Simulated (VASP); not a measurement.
# BiPbBrO2 (I4mm) in VASP: single point with r2SCAN

Aim: the single point of BiPbBrO2 with r2SCAN.

Everything below comes from runs of VASP 6.6.1. Logs are shortened: lines on timing, memory, paths and dates and some standing lists are left out, and cuts for length are marked.

### Step 1. The cell of the first run

It takes space group I4mm (No. 107, tetragonal). Conventional cell: a = 3.972 Å, b = 3.972 Å, c = 13.136 Å, α = 90.00°, β = 90.00°, γ = 90.00°. Within 3.0 Å of Bi (site symmetry 4mm) lie 4 O at 2.26 Å. Within 3.2 Å of Pb (site symmetry 4mm) lie 4 O at 2.40 Å. Br (site symmetry 4mm) has 5 Bi at 3.44 to 4.58 Å and 5 Pb at 3.53 to 4.42 Å and 8 O at 3.66 to 4.02 Å and 4 Br at 3.97 Å within 4.6 Å. O (site symmetry 2mm) has 2 Bi at 2.26 Å and 2 Pb at 2.40 Å and 4 O at 2.81 Å within 3.0 Å.

### Step 2. Single point, r2SCAN

Input file POSCAR:

```
BiPbBrO2
1.0
   -1.9857516369      1.9857516369      6.5682485002
    1.9857516369     -1.9857516369      6.5682485002
    1.9857516369      1.9857516369     -6.5682485002
Bi Pb Br O
1 1 1 2
Direct
    0.3399893339      0.3399893339      0.0000000000
    0.6546143257      0.6546143257      0.0000000000
    0.9912122841      0.9912122841      0.0000000000
    0.7570915281      0.2570915281      0.5000000000
    0.2570915281      0.7570915281      0.5000000000
```

Input file INCAR.step1:

```
SYSTEM = BiPbBrO2
ALGO = Normal
EDIFF = 1E-4
ENCUT = 520
GGA = PE
ISMEAR = 0
LASPH = .True.
LCHARG = .False.
LREAL = .False.
LWAVE = .True.
NBANDS = 32
NELM = 60
PREC = Accurate
SIGMA = 0.02
```

Input file INCAR.step2:

```
SYSTEM = BiPbBrO2
ALGO = Normal
EDIFF = 1E-6
ENCUT = 520
ISIF = 2
ISMEAR = 0
ISTART = 1
LASPH = .True.
LCHARG = .True.
LELF = .True.
LMIXTAU = .True.
LREAL = .False.
LVHAR = .True.
LWAVE = .False.
METAGGA = R2SCAN
NBANDS = 32
NELM = 60
PREC = Accurate
SIGMA = 0.02
```

Input file KPOINTS:

```
k-points
0
Gamma
  8 8 8
  0 0 0
```

Potentials or basis: VASP PAW PBE potentials, release 64 (Bi_d, Pb_d, Br, O).

Command:

```bash
cat potpaw_PBE.64/Bi_d/POTCAR potpaw_PBE.64/Pb_d/POTCAR potpaw_PBE.64/Br/POTCAR potpaw_PBE.64/O/POTCAR > POTCAR
cp INCAR.step1 INCAR
mpirun -np 1 vasp_std > vasp.out
cp INCAR.step2 INCAR
mpirun -np 1 vasp_std > vasp.out
```

OUTCAR:

```text
SYSTEM = BiPbBrO2
   EDIFF = 1E-6
   ENCUT = 520
   ISIF = 2
   ISMEAR = 0
   ISTART = 1
   LASPH = .True.
   LREAL = .False.
   METAGGA = R2SCAN
   NELM = 60
   PREC = Accurate

 ion  position               nearest neighbor table
   1  0.340  0.340  0.000-   5 2.26   4 2.26   4 2.26   5 2.26   2 3.72   2 3.72   2 3.72   2 3.72

   2  0.655  0.655  0.000-   5 2.40   4 2.40   4 2.40   5 2.40   1 3.72   1 3.72   1 3.72   1 3.72

   3  0.991  0.991  0.000-
   4  0.757  0.257  0.500-   1 2.26   1 2.26   2 2.40   2 2.40
   5  0.257  0.757  0.500-   1 2.26   1 2.26   2 2.40   2 2.40

  LATTYP: Found a body centered tetragonal cell.
 ALAT       =     3.9715032738
 C/A-ratio  =     3.3076888258

  Lattice vectors:

 A1 = (  -1.9857516369,   1.9857516369,   6.5682485002)
 A2 = (   1.9857516369,  -1.9857516369,   6.5682485002)
 A3 = (   1.9857516369,   1.9857516369,  -6.5682485002)

Analysis of symmetry for initial positions (statically):
=====================================================================
 Subroutine PRICEL returns:
 Original cell was already a primitive cell.

 Routine SETGRP: Setting up the symmetry group for a
 body centered tetragonal supercell.

 Subroutine GETGRP returns: Found  8 space group operations
 (whereof  8 operations were pure point group operations)
 out of a pool of 16 trial point group operations.

The static configuration has the point symmetry C_4v.

Analysis of symmetry for dynamics (positions and initial velocities):
=====================================================================
 Subroutine PRICEL returns:
 Original cell was already a primitive cell.

 Routine SETGRP: Setting up the symmetry group for a
 body centered tetragonal supercell.

 Subroutine GETGRP returns: Found  8 space group operations
 (whereof  8 operations were pure point group operations)
 out of a pool of 16 trial point group operations.

The dynamic configuration has the point symmetry C_4v.

 Subroutine INISYM returns: Found  8 space group operations
 (whereof  8 operations are pure point group operations),
 and found     1 'primitive' translations

----------------------------------------------------------------------------------------

                                     Primitive cell

  volume of cell :     103.5999

[... 93 lines left out ...]
   NELM   =     60;   NELMIN=  2; NELMDL=  0     # of ELM steps
   EDIFF  = 0.1E-05   stopping-criterion for ELM
   LREAL  =      F    real-space projection
   EDIFFG = 0.1E-04   stopping-criterion for IOM
   NSW    =      0    number of steps for IOM
   IBRION =     -1    ionic relax: 0-MD 1-quasi-New 2-CG
   NFREE  =      0    steps in history (QN), initial steepest desc. (CG)
   ISIF   =      2    stress and relaxation
   ISYM   =      2    0-nonsym 1-usesym 2-fastsym
   POTIM  = 0.5000    time-step for ionic-motion
   TEBEG  =    0.0;   TEEND  =   0.0 temperature during run
   PSTRESS=    0.0 pullay stress
   NELECT =      48.0000    total number of electrons
   NUPDOWN=      -1.0000    fix difference up-down
   EMIN   =  10.00;   EMAX   =-10.00  energy-range for DOS
   EFERMI =   0.00;   METHOD = LEGACY
   ISMEAR =     0;   SIGMA  =   0.02  broadening in eV -4-tet -1-fermi 0-gaus
   EFERMI_NEDOS =   21; number of points for ismear=-14 and -15
   IALGO  =     38    algorithm
   IMIX   =      4    mixing-type and parameters
     AMIX     =   0.40;   BMIX     =  1.00
     AMIX_MAG =   1.60;   BMIX_MAG =  1.00
  volume/ion in A,a.u.               =      20.72       139.83
  Fermi-wavevector in a.u.,A,eV,Ry     =   1.266783  2.393872 21.833789  1.604738
  Thomas-Fermi vector in A             =   2.399965
   LORBIT       =      0    0 simple, 1 ext, 2 COOP (PROOUT), +10 PAW based schemes
   METAGGA = R2SCAN    functional components
   LHFCALC =     F    Hartree Fock is set to
   AEXX    =    0.0000 exact exchange contribution
   IVDW    =     0    specifies the selected vdW correction
   LEPSILON=     F    determine dielectric tensor
   LRPA    =     F    only Hartree local field effects (RPA)
 non-spin polarized calculation
 Gauss-broadening in eV      SIGMA  =   0.02
  energy-cutoff  :      520.00
  volume of cell :      103.60
 maximum number of plane-waves:      2832
 NGX is ok and might be reduce to    54
   NGX = 27   NGY = 27   NGZ = 27

 number of electron      48.0000006 magnetization

 Free energy of the ion-electron system (eV)
  ---------------------------------------------------
  ext. energy  EPLUGINS =         0.00000000
  ---------------------------------------------------
  free energy    TOTEN  =      -146.65812572 eV

  energy without entropy =     -146.65812572  energy(sigma->0) =     -146.65812572

 E-fermi :   4.2065     XC(G=0): -10.4568

 val. band max:        4.0438666381   @ k =  -0.2500   0.3750   0.2500
 cond. band min:       6.2563797802   @ k =   0.0000   0.0000   0.0000
 fundamental gap:      2.2125131421
 Fermi energy:         4.2065346368

 k-point     1 :       0.0000    0.0000    0.0000
  band No.  band energies     occupation
      1     -18.9285      2.00000
      2     -18.7608      2.00000
      3     -18.7444      2.00000
      4     -18.7444      2.00000
      5     -18.6570      2.00000
      6     -15.2502      2.00000
[... 829 lines left out ...]
     31      13.3055      0.00000
     32      14.2222      0.00000

 [... further k-points ...]

------------------------ aborting loop because EDIFF is reached ----------------------------------------

  FORCE on cell =-STRESS in cart. coord.  units (eV):
  Direction    XX          YY          ZZ          XY          YZ          ZX
  --------------------------------------------------------------------------------------
  -------------------------------------------------------------------------------------
  Total        0.2425050      0.2425050      0.1804270      0.0000000     -0.0000000      0.0000000
  in kB        3.7503497      3.7503497      2.7903111      0.0000000     -0.0000000      0.0000000
  external PRESSURE =       3.4303369 kB  Pullay stress =       0.0000000 kB

 VOLUME and BASIS-vectors are now :
 -----------------------------------------------------------------------------
  energy-cutoff  :      520.00
  volume of cell :      103.60
      direct lattice vectors                 reciprocal lattice vectors
    -1.985751637  1.985751637  6.568248500     0.000000000  0.251793825  0.076123795
     1.985751637 -1.985751637  6.568248500     0.251793825  0.000000000  0.076123795
     1.985751637  1.985751637 -6.568248500     0.251793825  0.251793825  0.000000000

 POSITION                                       TOTAL-FORCE (eV/Angst)
 -----------------------------------------------------------------------------------
      0.00000      0.00000      4.46627        -0.000000     -0.000000      0.130611
      0.00000      0.00000      8.59934         0.000000      0.000000     -0.083374
      0.00000      0.00000     13.02106         0.000000      0.000000     -0.011933
      0.00000      1.98575      3.37728         0.000000      0.000000     -0.017652
      1.98575      0.00000      3.37728         0.000000      0.000000     -0.017652
 -----------------------------------------------------------------------------------
    total drift:                                0.000001      0.000001     -0.000086

  FREE ENERGIE OF THE ION-ELECTRON SYSTEM (eV)
  ---------------------------------------------------
  free  energy   TOTEN  =      -146.6581257220 eV

  energy  without entropy=     -146.6581257220  energy(sigma->0) =     -146.65812572
```

Run time: 25 min. Hardware: 1 thread of AMD EPYC 7R13 (Zen 3), shared host; peak memory 0.54 GiB.

What came out:

```
Free energy            : -146.6581 eV
Pressure               : 0.3 GPa
Largest force          : 0.131 eV/Å
Band gap on the k mesh : 2.21 eV (least direct gap 2.45 eV)
```

Forces in eV/Å, atoms in the order of the input:
```
Bi   0.000  0.000  0.131
Pb   0.000  0.000 -0.083
Br   0.000  0.000 -0.012
O    0.000  0.000 -0.018
O    0.000  0.000 -0.018
```

Caveat: the PAW data sets were made with another functional, which shifts forces and pressure a little; spin-orbit coupling is left out, which moves the levels of the heavy elements.
